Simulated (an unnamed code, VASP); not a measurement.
# Cross-check of La3TlC between VASP and the unnamed code, part 2 of 2

One calculation is typed for both programs; each brings its own data sets. How far apart do they land? The cell is taken from a series of runs on this material, whose earlier steps may have relaxed, scaled, displaced or heated it; both programs get it as it stands.

VASP 6.6.1 and the unnamed code.

So far: The starting structure; the unnamed code: relaxation of cell and atoms, PBEsol, pair 1; VASP: relaxation of cell and atoms, PBEsol, pair 1.

### Step 4. Side by side

Known differences besides the potentials themselves: the cutoff is 420 eV in the unnamed code and 600 eV in VASP; the unnamed code makes its cores anew for this functional, VASP keeps those of its PBE data sets; the unnamed code adds a Pulay correction to the stress that steers its cell, VASP none. Total energies have different zeros and are not compared.

Compared:

| quantity | unnamed code | VASP | difference |
| --- | --- | --- | --- |
| volume (Å³) | 137.63 | 137.55 | +0.06 % |
| edge a after relaxation, in the typed setting (Å) | 5.111 | 5.110 | +0.02 % |
| edge c after relaxation, in the typed setting (Å) | 5.269 | 5.267 | +0.02 % |

### Step 5. VASP: relaxation of cell and atoms, PBEsol, pair 2

The relaxed volume is the usual yardstick between codes: in a stiff, nearly cubic crystal its relative difference is about their pressure difference at one cell divided by the bulk modulus.

INCAR

```
SYSTEM = La3TlC
PREC = Accurate
ENCUT = 600
EDIFF = 1E-07
NELM = 200
ISMEAR = 1
SIGMA = 0.2
LREAL = .FALSE.
ALGO = Normal
GGA = PS
NBANDS = 31
LASPH = .TRUE.
LORBIT = 11
LWAVE = .FALSE.
LCHARG = .FALSE.
ISIF = 3
IBRION = 2
NSW = 80
EDIFFG = -0.005
GGA_COMPAT = .FALSE.
NELMIN = 4
LMAXMIX = 6
KPAR = 2
```

POSCAR

```
La3TlC
1.0
    5.0339990000      0.0000000000      0.0000000000
    0.0000000000      3.6814860000      3.6915710000
    0.0000000000     -3.6814860000      3.6915710000
La Tl C
3 1 1
Direct
    0.5000000000      0.9982288465      0.5199619184
    0.0000000000      0.4762503552      0.4762503552
    0.5000000000      0.5199619184      0.9982288465
    0.0000000000      0.0017370653      0.0017370653
    0.5000000000      0.5214152728      0.5214152728
```

KPOINTS

```
Automatic mesh
0
Gamma
8 8 8
0 0 0
```

PAW data sets: La, Tl_d and C (PBE family, release 64).

On the command line:

```console
$ mpirun -np 2 vasp_std
```

Numbers of over 12 decimals in the logs are rounded to 6 here.

Output:

```text
[banner, memory and clock lines left out]
running    2 mpi-ranks, on    1 nodes
[...]
[... a notice as in an earlier step ...]

 LDA part: xc-table for (Slater+PW92), standard interpolation
 POSCAR, INCAR and KPOINTS ok, starting setup
[...]
entering main loop
       N       E                     dE             d eps       ncg     rms          rms(c)
DAV:   1     0.648088603181E+03    0.64809E+03   -0.20031E+04  6510   0.256E+03
DAV:   2     0.158522336229E+03   -0.48957E+03   -0.47716E+03  9374   0.422E+02
DAV:   3    -0.898048848747E+01   -0.16750E+03   -0.16297E+03 11072   0.249E+02
DAV:   4    -0.326808075794E+02   -0.23700E+02   -0.23079E+02 12140   0.119E+02
[...]
DAV:  14    -0.298147005710E+02   -0.55034E-07   -0.25786E-06 11380   0.116E-02    0.250E-03
DAV:  15    -0.298147009015E+02   -0.33053E-06   -0.97326E-07  9948   0.747E-03    0.141E-03
DAV:  16    -0.298147009955E+02   -0.94013E-07   -0.58277E-07  9668   0.567E-03
   1 F= -.29814701E+02 E0= -.29816146E+02  d E =-.298147E+02
[...]
N       E                     dE             d eps       ncg     rms          rms(c)
DAV:   1    -0.298148391218E+02   -0.13822E-03   -0.43632E-03  9577   0.509E-01    0.649E-02
DAV:   2    -0.298147282103E+02    0.11091E-03   -0.49945E-04 11163   0.229E-01    0.238E-02
DAV:   3    -0.298147061515E+02    0.22059E-04   -0.96408E-05 10252   0.809E-02    0.111E-02
DAV:   4    -0.298147065721E+02   -0.42058E-06   -0.96702E-06 12812   0.243E-02    0.635E-03
DAV:   5    -0.298147072438E+02   -0.67169E-06   -0.12822E-06 11756   0.803E-03    0.313E-03
DAV:   6    -0.298147079051E+02   -0.66134E-06   -0.40327E-07  7876   0.434E-03    0.106E-03
DAV:   7    -0.298147082071E+02   -0.30195E-06   -0.14484E-07  5668   0.510E-03    0.247E-04
DAV:   8    -0.298147082314E+02   -0.24309E-07   -0.55404E-08  5110   0.418E-03
   2 F= -.29814708E+02 E0= -.29816144E+02  d E =-.723588E-05
 trial-energy change:   -0.000007  1 .order   -0.000008   -0.000020    0.000004
 step:   0.8057(harm=  0.8315)  dis= 0.00031  next Energy=   -29.814709 (dE=-0.763E-05)
 reached required accuracy - stopping structural energy minimisation
```

Parts of OUTCAR (step 5):

```text
  Total        0.0130045      0.0113689      0.0118237      0.0000000      0.0000000      0.0000000
  in kB        0.1523705      0.1332064      0.1385353      0.0000000      0.0000000      0.0000000
  external PRESSURE =       0.1413708 kB  Pullay stress =       0.0000000 kB

 POSITION                                       TOTAL-FORCE (eV/Angst)
 -----------------------------------------------------------------------------------
      2.51661      1.76038      5.60291         0.000000      0.002959     -0.002354
      0.00000      0.00000      3.51574         0.000000     -0.000000      0.004586
      2.51661     -1.76038      5.60291         0.000000     -0.002959     -0.002354
      0.00000      0.00000      0.01296         0.000000     -0.000000      0.002101
      2.51661      0.00000      3.84867         0.000000     -0.000000     -0.001980
 -----------------------------------------------------------------------------------
    total drift:                                0.000000     -0.000000      0.000246

  FREE ENERGIE OF THE ION-ELECTRON SYSTEM (eV)
  ---------------------------------------------------
  free  energy   TOTEN  =       -29.8147082314 eV

  energy  without entropy=      -29.8190162467  energy(sigma->0) =      -29.81614424

[... 1 part as in an earlier step ...]

[... 3 further parts left out ...]
[key lines of the parts left out:]
E-fermi :   7.7998
```

### Step 6. The unnamed code: relaxation of cell and atoms, PBEsol, pair 2

The same cell, functional, mesh and smearing now go to the unnamed code, which takes its cutoff from its data sets.

The cell is taken from a series of runs on this material, whose earlier steps may have relaxed, scaled, displaced or heated it; both programs get it as it stands.

input.yaml

```yaml
crystal:
  lattice:
    - [5.0339992029, 0.0, 0.0]
    - [0.0, 3.6814855992, 3.6915706545]
    - [0.0, -3.6814855992, 3.6915706545]
  atoms:
    - { symbol: La, position: [0.5, 0.9982289612, 0.5199620564] }
    - { symbol: La, position: [0.0, 0.4762504432, 0.4762504432] }
    - { symbol: La, position: [0.5, 0.5199620564, 0.9982289612] }
    - { symbol: Tl, position: [0.0, 0.0017370098, 0.0017370098] }
    - { symbol: C, position: [0.5, 0.5214153683, 0.5214153683] }
kpoints:
  mp_grid: { grid: [8, 8, 8] }
hamiltonian:
  xc: pbesol
  pseudopotentials: { kind: paw, paw: { folder: soft_1 }, xc_functional: pbe }
scf:
  occupations: { method: methfessel_paxton, width: 0.2 }
output:
  forces: true
  stress: true
  eigenvalues: true
relax:
  adjacent_minimum: "off"
  f_tol: 0.001
  max_steps: 60
  cell: { stress_tol: 0.01 }
```

On the command line:

```console
$ dft run input.yaml --threads 4 --pin off --max-ram 10240MiB --backend cpu --events-out ev --progress --plain --runs-dir out
```

Output:

```text
[...]
Crystal: 5 atoms, lattice volume = 136.829 Å³
Basis set: ecut = 420 eV, 2681 PW (Γ), exchange–correlation on 72×72×72 points (8 copies of the dense FFT grid, shifted against one another)
Bands: 30, of which v1, the nominal top of the filled ones, is band 25 counted from 1 (24 counted from 0)
Symmetry: 4 space group operations
[...]
k-points: 105 of 512 (time reversal used)
[...]
cell:  # Å, volume = 136.8285 Å³
    - [5.033732, 0, 0]
    - [0, 3.681469, 3.691776]
    - [0, -3.681469, 3.691776]
  atoms:
    - { symbol: La, position: [0.5, 0.998193, 0.519945] }
    - { symbol: La, position: [0, 0.476256, 0.476256] }
    - { symbol: La, position: [0.5, 0.519945, 0.998193] }
    - { symbol: Tl, position: [0, 0.00180184, 0.00180184] }
    - { symbol: C, position: [0.5, 0.521398, 0.521398] }
[key lines of the parts left out:]
SCF converged after 8 iterations
Free energy (F): -30030.252197 eV
Fermi energy:    11.310997 eV
P = ⅓ Tr σ = 0.0002 GPa (0.002 kbar)
```

Run time: 64 s. Hardware: 4 threads of Arm Neoverse V1, shared host; peak memory 0.69 GiB.

### Step 7. Differences

Compared:

| quantity | unnamed code | VASP | difference |
| --- | --- | --- | --- |
| volume (Å³) | 136.83 | 136.74 | +0.06 % |
| edge a after relaxation, in the typed setting (Å) | 5.034 | 5.033 | +0.01 % |
| edge b after relaxation, in the typed setting (Å) | 5.214 | 5.212 | +0.03 % |

### Step 8. Outcome

```yaml
difference_in_volume_relaxation_of_cell_and_atoms_pbesol_pair_1: 0.060 %
difference_in_volume_relaxation_of_cell_and_atoms_pbesol_pair_2: 0.063 %
```

What this shows: The difference in volume is 0.063 % (relaxation of cell and atoms, PBEsol, pair 2), within the 1.2 % picked in this series as the mark of a large difference, as far as the stopping tolerances let one tell. 1 further pair of this series is not shown here. How closely two codes agree says nothing of how well the functional describes the real material.

[Lines on the potential files, build, host, timing and source positions are cut from VASP's logs without a mark.]

[Logs are printed without paths, hosts, clocks, repeated set-up lines and the standing remarks that a program may print on its own settings, such as how far it seeks lower states.]

[Hosts, paths, dates, database ids (printed as entryN), source tags and the programs' standing remarks are cut or masked in the printed files.]

[VASP runs that did not converge can be left out without a line of their own.]
